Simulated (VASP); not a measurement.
# SrAg5 (P6/mmm) in VASP: a series of runs, part 2 of 2

VASP 6.6.1. Earlier steps stand in the parts before.

### 3 Single point, r2SCAN

This run uses another cell than the first one, of 21.92 Å³/atom.

Input file POSCAR:

```
SrAg5
1.0
    5.7097088541      0.0000000000      0.0000000000
   -2.8548544271      4.9447529159      0.0000000000
    0.0000000000      0.0000000000      4.6587389185
Sr Ag
1 5
Direct
    0.0000000000      0.0000000000      0.0000000000
    0.3333333333      0.6666666667      0.0000000000
    0.6666666667      0.3333333333      0.0000000000
    0.5000000000      0.0000000000      0.5000000000
    0.5000000000      0.5000000000      0.5000000000
    0.0000000000      0.5000000000      0.5000000000
```

Input file INCAR.step1:

```
SYSTEM = SrAg5
PREC     = Accurate       ! precision mode
ENCUT    = 520            ! plane-wave cutoff, eV
ISMEAR   = 0              ! smearing method
SIGMA    = 0.1            ! smearing width, eV
LREAL    = .False.        ! projectors in reciprocal space
LASPH    = .True.         ! aspherical terms in the spheres
NELM     = 60             ! most SCF steps
NBANDS   = 42             ! bands
GGA      = PE             ! functional
ALGO     = Normal         ! electronic algorithm
EDIFF    = 1E-4           ! SCF threshold, eV
LWAVE    = .True.         ! write WAVECAR
LCHARG   = .False.        ! write CHGCAR
```

Input file INCAR.step2:

```
SYSTEM = SrAg5
PREC     = Accurate       ! precision mode
ENCUT    = 520            ! plane-wave cutoff, eV
EDIFF    = 1E-6           ! SCF threshold, eV
ISMEAR   = 0              ! smearing method
SIGMA    = 0.1            ! smearing width, eV
LREAL    = .False.        ! projectors in reciprocal space
LASPH    = .True.         ! aspherical terms in the spheres
NELM     = 60             ! most SCF steps
ALGO     = Normal         ! electronic algorithm
ISIF     = 2              ! what is computed and relaxed
LWAVE    = .False.        ! write WAVECAR
LCHARG   = .True.         ! write CHGCAR
METAGGA  = R2SCAN         ! meta-GGA
LMIXTAU  = .True.       
LELF     = .True.         ! ELF
LVHAR    = .True.       
NBANDS   = 42             ! bands
ISTART   = 1
```

Input file KPOINTS:

```
regular mesh
0
Gamma
  6 6 8
  0 0 0
```

Potentials or basis: VASP PAW PBE potentials, release 64 (Sr_sv, Ag).

Command:

```sh
cat potpaw_PBE.64/Sr_sv/POTCAR potpaw_PBE.64/Ag/POTCAR > POTCAR
cp INCAR.step1 INCAR
mpirun -np 1 vasp_std > vasp.out
cp INCAR.step2 INCAR
mpirun -np 1 vasp_std > vasp.out
```

OUTCAR:

```text
SYSTEM = SrAg5
   PREC = Accurate
   ENCUT = 520
   EDIFF = 1E-6
   ISMEAR = 0
   LREAL = .False.
   LASPH = .True.
   NELM = 60
   ISIF = 2
   METAGGA = R2SCAN
   ISTART = 1

 ion  position               nearest neighbor table
   1  0.000  0.000  0.000-   2 3.30   3 3.30   3 3.30   2 3.30   3 3.30   2 3.30   4 3.68   4 3.68
                             4 3.68   4 3.68   5 3.68   5 3.68   5 3.68   5 3.68   6 3.68   6 3.68
   2  0.333  0.667  0.000-   6 2.85   6 2.85   4 2.85   4 2.85   5 2.85   5 2.85   3 3.30   1 3.30
                             3 3.30   1 3.30   1 3.30   3 3.30
   3  0.667  0.333  0.000-   6 2.85   6 2.85   4 2.85   4 2.85   5 2.85   5 2.85   2 3.30   1 3.30
                             2 3.30   1 3.30   1 3.30   2 3.30
   4  0.500  0.000  0.500-   2 2.85   3 2.85   2 2.85   3 2.85   6 2.85   6 2.85   5 2.85   5 2.85
                             1 3.68   1 3.68   1 3.68   1 3.68
   5  0.500  0.500  0.500-   2 2.85   3 2.85   2 2.85   3 2.85   6 2.85   6 2.85   4 2.85   4 2.85
                             1 3.68   1 3.68   1 3.68   1 3.68
   6  0.000  0.500  0.500-   2 2.85   3 2.85   2 2.85   3 2.85   5 2.85   5 2.85   4 2.85   4 2.85
                             1 3.68   1 3.68   1 3.68   1 3.68

  LATTYP: Found a hexagonal cell.
 ALAT       =     5.7097088541
 C/A-ratio  =     0.8159328326

  Lattice vectors:

 A1 = (   5.7097088541,   0.0000000000,   0.0000000000)
 A2 = (  -2.8548544271,   4.9447529159,   0.0000000000)
 A3 = (   0.0000000000,   0.0000000000,   4.6587389185)

Analysis of symmetry for initial positions (statically):
=====================================================================
 Subroutine PRICEL returns:
 Original cell was already a primitive cell.

 Routine SETGRP: Setting up the symmetry group for a
 hexagonal supercell.

 Subroutine GETGRP returns: Found 24 space group operations
 (whereof 24 operations were pure point group operations)
 out of a pool of 24 trial point group operations.

The static configuration has the point symmetry D_6h.

Analysis of symmetry for dynamics (positions and initial velocities):
[... 144 lines left out ...]
   METAGGA = R2SCAN    functional components
   LHFCALC =     F    Hartree Fock is set to
   AEXX    =    0.0000 exact exchange contribution
   IVDW    =     0    specifies the selected vdW correction
   LEPSILON=     F    determine dielectric tensor
   LRPA    =     F    only Hartree local field effects (RPA)
 non-spin polarized calculation
 Gauss-broadening in eV      SIGMA  =   0.10
  energy-cutoff  :      520.00
  volume of cell :      131.53
 maximum number of plane-waves:      3570
   NGX = 21   NGY = 21   NGZ = 17

 number of electron      65.0000018 magnetization

 Free energy of the ion-electron system (eV)
  ---------------------------------------------------
  ext. energy  EPLUGINS =         0.00000000
  ---------------------------------------------------
  free energy    TOTEN  =      -122.97497370 eV

  energy without entropy =     -122.96335430  energy(sigma->0) =     -122.96916400

 E-fermi :   6.1903     XC(G=0): -11.3505

 val. band max:        6.1838518176   @ k =   0.3333   0.3333   0.5000
 cond. band min:       6.2343293219   @ k =   0.3333  -0.0000   0.1250
 fundamental gap:      0.0504775044
 Fermi energy:         6.1903006393

 k-point     1 :       0.0000    0.0000    0.0000
  band No.  band energies     occupation
      1     -31.2755      2.00000
      2     -12.6712      2.00000
      3     -12.6682      2.00000
      4     -12.6682      2.00000
      5      -1.2519      2.00000
      6      -0.2450      2.00000
[... 1069 lines left out ...]
     41      11.9486      0.00000
     42      12.0786      0.00000

 [... further k-points ...]

------------------------ aborting loop because EDIFF is reached ----------------------------------------

  FORCE on cell =-STRESS in cart. coord.  units (eV):
  Direction    XX          YY          ZZ          XY          YZ          ZX
  --------------------------------------------------------------------------------------
  -------------------------------------------------------------------------------------
  Total       -0.7632942     -0.7632942     -0.7839318      0.0000000     -0.0000000      0.0000000
  in kB       -9.2977021     -9.2977021     -9.5490886      0.0000000     -0.0000000      0.0000000
  external PRESSURE =      -9.3814976 kB  Pullay stress =       0.0000000 kB

 VOLUME and BASIS-vectors are now :
 -----------------------------------------------------------------------------
  energy-cutoff  :      520.00
  volume of cell :      131.53
      direct lattice vectors                 reciprocal lattice vectors
     5.709708854  0.000000000  0.000000000     0.175140279  0.101117287  0.000000000
    -2.854854427  4.944752916  0.000000000     0.000000000  0.202234574  0.000000000
     0.000000000  0.000000000  4.658738919     0.000000000  0.000000000  0.214650363

 POSITION                                       TOTAL-FORCE (eV/Angst)
 -----------------------------------------------------------------------------------
      0.00000      0.00000      0.00000         0.000000      0.000000      0.000000
     -0.00000      3.29650      0.00000         0.000000      0.000000      0.000000
      2.85485      1.64825      0.00000        -0.000000     -0.000000     -0.000000
      2.85485      0.00000      2.32937         0.000000      0.000000      0.000000
      1.42743      2.47238      2.32937         0.000000      0.000000      0.000000
     -1.42743      2.47238      2.32937         0.000000      0.000000      0.000000
 -----------------------------------------------------------------------------------
    total drift:                               -0.000000      0.000000      0.000000

  FREE ENERGIE OF THE ION-ELECTRON SYSTEM (eV)
  ---------------------------------------------------
  free  energy   TOTEN  =      -122.9749737035 eV

  energy  without entropy=     -122.9633543028  energy(sigma->0) =     -122.96916400
```

OSZICAR.step1:

```text
N       E                     dE             d eps       ncg     rms          rms(c)
DAV:   1     0.430160205250E+03    0.43016E+03   -0.32561E+04  2940   0.149E+03
DAV:   2    -0.310728587364E+01   -0.43327E+03   -0.41108E+03  3038   0.337E+02
DAV:   3    -0.175261439274E+02   -0.14419E+02   -0.14188E+02  3760   0.612E+01
DAV:   4    -0.179300414320E+02   -0.40390E+00   -0.40271E+00  4172   0.724E+00
DAV:   5    -0.179339517354E+02   -0.39103E-02   -0.39095E-02  3538   0.687E-01    0.211E+01
DAV:   6    -0.164522489023E+02    0.14817E+01   -0.62609E+00  3374   0.165E+01    0.111E+01
DAV:   7    -0.164101491566E+02    0.42100E-01   -0.20004E-01  3240   0.277E+00    0.448E+00
DAV:   8    -0.163934639051E+02    0.16685E-01   -0.21687E-02  3382   0.122E+00    0.105E+00
DAV:   9    -0.163927736781E+02    0.69023E-03   -0.46611E-03  3870   0.511E-01    0.143E-01
DAV:  10    -0.163928605571E+02   -0.86879E-04   -0.25735E-04  2674   0.124E-01
   1 F= -.16392861E+02 E0= -.16386682E+02  d E =-.123578E-01
```

Run time: 5.2 min. Hardware: 1 thread of AMD EPYC 9R45 (Zen 5), shared host; peak memory 0.32 GiB.

What came out:

```
Free energy            : -122.9750 eV
Pressure               : -0.9 GPa
Band gap on the k mesh : zero (an odd number of electrons rules out a gap without spin polarisation)
```

Levels at points of the mesh, in eV from the Fermi level:
```
           k point  band 30  band 31  band 32  band 33  band 34  band 35
(0.00, 0.00, 0.00)    -3.20    -0.35     0.48     0.48     0.69     1.55
(0.50, 0.00, 0.00)    -3.92    -3.27    -0.35    -0.16     1.62     2.54
(0.00, 0.00, 0.50)    -3.28    -3.20     0.34     0.34     0.41     1.05
(0.50, 0.00, 0.50)    -3.27    -2.21    -2.11    -1.54     1.23     1.23
```

Caveat: the PAW data sets were made with another functional, which shifts forces and pressure a little.

The gap in the log of VASP goes by the Fermi energy; the results here count the filled bands.